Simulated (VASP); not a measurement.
# NaZr5 in VASP: a series of runs, part 2 of 2

VASP 6.6.1.

## (3) Single point, LDA

Input file INCAR:

```
ALGO = Normal ; DIPOL = 0.5 0.5 0.326
EDIFF = 1E-6 ; ENCUT = 400
GGA_COMPAT = F ; IDIPOL = 3
ISIF = 2 ; ISMEAR = 0
LASPH = T ; LCHARG = T
LDIPOL = T ; LELF = T
LREAL = F ; LVACPOTAV = T
LVHAR = T ; LWAVE = F
NBANDS = 42 ; NELM = 120
NELMDL = -8 ; PREC = Accurate
SIGMA = 0.1
```

Input file KPOINTS:

```
k-points
0
Gamma
  6 6 1
```

Input file POSCAR:

```
NaZr5
1.0
    4.9237470465      0.0000000000      0.0000000000
   -2.4618735233      4.2640900241      0.0000000000
    0.0000000000      0.0000000000     20.8069430198
Zr Na
5 1
Direct
    0.6666666667      0.3333333333      0.1922435216
    0.3333333333      0.6666666667      0.2405473814
    0.0000000000      0.0000000000      0.2836188530
    0.6666666667      0.3333333333      0.3199330882
    0.3333333333      0.6666666667      0.3752085548
    1.0000000000      0.0000000000      0.5467858978
```

Potentials or basis: VASP PAW LDA potentials, release 64 (Zr_sv, Na_pv).

Run with:

```bash
$ cat potpaw_LDA.64/Zr_sv/POTCAR potpaw_LDA.64/Na_pv/POTCAR > POTCAR
$ mpirun -np 1 vasp_std > vasp.out
```

OUTCAR:

```text
EDIFF = 1E-6
   ENCUT = 400
   ISIF = 2
   ISMEAR = 0
   LASPH = T
   LREAL = F
   NELM = 120
   NELMDL = -8
   PREC = Accurate

 ion  position               nearest neighbor table
   1  0.667  0.333  0.192-   4 2.66   2 3.02   2 3.02   2 3.02   3 3.42   3 3.42   3 3.42
   2  0.333  0.667  0.241-   5 2.80   3 2.98   3 2.98   3 2.98   1 3.02   1 3.02   1 3.02   4 3.29
                             4 3.29   4 3.29
   3  0.000  0.000  0.284-   4 2.94   4 2.94   4 2.94   2 2.98   2 2.98   2 2.98   1 3.42   1 3.42
                             1 3.42   5 3.42   5 3.42   5 3.42
   4  0.667  0.333  0.320-   1 2.66   3 2.94   3 2.94   3 2.94   5 3.07   5 3.07   5 3.07   2 3.29
                             2 3.29   2 3.29
   5  0.333  0.667  0.375-   2 2.80   4 3.07   4 3.07   4 3.07   3 3.42   3 3.42   3 3.42
   6  0.000  0.000  0.547-

  LATTYP: Found a hexagonal cell.
 ALAT       =     4.9237470465
 C/A-ratio  =     4.2258350852

  Lattice vectors:

 A1 = (   4.9237470465,   0.0000000000,   0.0000000000)
 A2 = (  -2.4618735233,   4.2640900241,   0.0000000000)
 A3 = (   0.0000000000,   0.0000000000,  20.8069430198)

Analysis of symmetry for initial positions (statically):
[... 173 lines left out ...]

 k-point     1 :       0.0000    0.0000    0.0000
  band No.  band energies     occupation
      1     -48.5130      2.00000
      2     -48.3800      2.00000
      3     -47.9046      2.00000
      4     -47.5347      2.00000
      5     -47.4599      2.00000
      6     -26.9156      2.00000
[... 304 lines left out ...]
     41       1.7036      0.00000
     42       2.0106      0.00000

------------------------ aborting loop because EDIFF is reached ----------------------------------------

  FORCE on cell =-STRESS in cart. coord.  units (eV):
  Direction    XX          YY          ZZ          XY          YZ          ZX
  --------------------------------------------------------------------------------------
  -------------------------------------------------------------------------------------
  Total       -5.2824712     -5.2824712     -1.2182067      0.0000000      0.0000000     -0.0000000
  in kB      -19.3739130    -19.3739130     -4.4678769      0.0000000      0.0000000     -0.0000000
  external PRESSURE =     -14.4052343 kB  Pullay stress =       0.0000000 kB

 VOLUME and BASIS-vectors are now :
 -----------------------------------------------------------------------------
  energy-cutoff  :      400.00
  volume of cell :      436.85
      direct lattice vectors                 reciprocal lattice vectors
     4.923747046  0.000000000  0.000000000     0.203097355  0.117258312  0.000000000
    -2.461873523  4.264090024  0.000000000     0.000000000  0.234516625  0.000000000
     0.000000000  0.000000000 20.806943020     0.000000000  0.000000000  0.048060880

 POSITION                                       TOTAL-FORCE (eV/Angst)
 -----------------------------------------------------------------------------------
      2.46187      1.42136      4.00000        -0.000000     -0.000000     -0.781217
     -0.00000      2.84273      5.00506         0.000000      0.000000      0.762949
      0.00000      0.00000      5.90124        -0.000000      0.000000      0.008643
      2.46187      1.42136      6.65683         0.000000     -0.000000      0.188782
     -0.00000      2.84273      7.80694        -0.000000      0.000000      0.262956
      0.00000      0.00000     11.37694        -0.000000      0.000000     -0.442113
 -----------------------------------------------------------------------------------
    total drift:                                0.000000      0.000000      0.000106

  FREE ENERGIE OF THE ION-ELECTRON SYSTEM (eV)
  ---------------------------------------------------
  free  energy   TOTEN  =       -42.1577045164 eV

  energy  without entropy=      -42.1231456249  energy(sigma->0) =      -42.14042507

 vacuum level on the upper side and lower side of the slab         2.996         3.838
```

OSZICAR:

```text
N       E                     dE             d eps       ncg     rms          rms(c)
DAV:   1     0.498097835349E+03    0.49810E+03   -0.31254E+04   860   0.112E+03
DAV:   2     0.107611871560E+02   -0.48734E+03   -0.47352E+03   708   0.350E+02
DAV:   3    -0.431913355289E+02   -0.53953E+02   -0.52575E+02   952   0.780E+01
[... 27 lines left out ...]
DAV:  31    -0.421576982809E+02   -0.12663E-04   -0.27877E-06   480   0.523E-03    0.314E-03
DAV:  32    -0.421577011037E+02   -0.28228E-05   -0.10400E-06   496   0.506E-03    0.232E-03
DAV:  33    -0.421577030191E+02   -0.19154E-05   -0.54225E-07   424   0.304E-03    0.720E-04
DAV:  34    -0.421577043112E+02   -0.12921E-05   -0.46506E-07   432   0.224E-03    0.116E-03
DAV:  35    -0.421577045164E+02   -0.20522E-06   -0.13683E-07   392   0.168E-03
   1 F= -.42157705E+02 E0= -.42140425E+02  d E =-.345589E-01
```

Run time: 4.5 min. Hardware: 1 thread of Intel Xeon (Emerald Rapids), shared host; peak memory 0.32 GiB.

Results:

- Free energy: -42.1577 eV
- Largest force: 0.781 eV/Å
- Band gap on the k mesh: zero (an odd number of electrons rules out a gap without spin polarisation)

Forces on the atoms (eV/Å):
```
Zr   0.000  0.000 -0.781
Zr   0.000  0.000  0.763
Zr   0.000  0.000  0.009
Zr   0.000  0.000  0.189
Zr   0.000  0.000  0.263
Na   0.000  0.000 -0.442
```

Levels at points of the mesh, in eV from the Fermi level:
```tsv
k point	band 30	band 31	band 32	band 33	band 34	band 35	band 36	band 37	band 38	band 39
(0.00, 0.00, 0.00)	-0.90	-0.66	-0.35	-0.17	-0.17	-0.03	-0.03	0.19	0.83	0.83
(0.50, 0.00, 0.00)	-0.88	-0.42	-0.34	-0.23	-0.19	0.04	0.25	0.49	0.92	0.96
```

## (4) Single point, LDA

Input file INCAR:

```
PREC     = Accurate       # precision mode
ENCUT    = 400            # plane-wave cutoff, eV
EDIFF    = 1E-6           # SCF threshold, eV
ISMEAR   = 0              # smearing method
SIGMA    = 0.1            # smearing width, eV
LREAL    = F              # projectors in reciprocal space
LASPH    = T              # aspherical terms in the spheres
NELM     = 120            # most SCF steps
ALGO     = Normal         # electronic algorithm
ISIF     = 2              # what is computed and relaxed
LWAVE    = F              # write WAVECAR
LCHARG   = F              # write CHGCAR
LDIPOL   = T            
IDIPOL   = 3            
DIPOL    = 0.5 0.5 0.334
NBANDS   = 42             # bands
GGA_COMPAT= F            
NELMDL   = -8
```

Input file KPOINTS:

```
regular mesh
0
Gamma
  6 6 1
```

POSCAR: that of step 3 with these lines changed.

```diff
@@ -13,2 +13,2 @@
     0.3333333333      0.6666666667      0.3752085548
-    1.0000000000      0.0000000000      0.5467858978
+    0.6666666667      0.3333333333      0.5900406902
```

Run with:

```bash
$ cat potpaw_LDA.64/Zr_sv/POTCAR potpaw_LDA.64/Na_pv/POTCAR > POTCAR
$ mpirun -np 1 vasp_std > vasp.out
```

Wall time 3.2 min (1 thread of Intel Xeon (Emerald Rapids), shared host); peak memory 0.32 GiB.

It converged, with:

```yaml
Free_energy: -41.8609 eV
Largest_force: 0.766 eV/Å
Band_gap_on_the_k_mesh: zero (an odd number of electrons rules out a gap without spin polarisation)
```

Forces in eV/Å, atoms in the order of the input:
```
Zr   0.000  0.000 -0.766
Zr   0.000  0.000  0.726
Zr   0.000  0.000  0.001
Zr   0.000  0.000  0.093
Zr   0.000  0.000  0.209
Na   0.000  0.000 -0.263
```

Levels at points of the mesh, in eV from the Fermi level:
```csv
k point,band 32,band 33,band 34,band 35,band 36,band 37
"(0.00, 0.00, 0.00)",-0.39,-0.16,-0.16,-0.02,-0.02,0.13
"(0.50, 0.00, 0.00)",-0.31,-0.20,-0.18,0.05,0.26,0.69
```

## (5) Summary

```csv
cell,gap on the mesh (eV),largest force (eV/Å)
"as given, atomic positions A",none,0.81
"as given, atomic positions B",none,0.78
"as given, atomic positions C",none,0.77
```

Alike in all rows: task single point; level LDA; potentials or basis VASP PAW LDA potentials, release 64 (Zr_sv, Na_pv); no spin polarisation; k mesh 6 × 6 × 1; cutoff (eV) 400; smearing gaussian 0.1 eV.

Absolute energies hang on the potentials; compare differences alone.
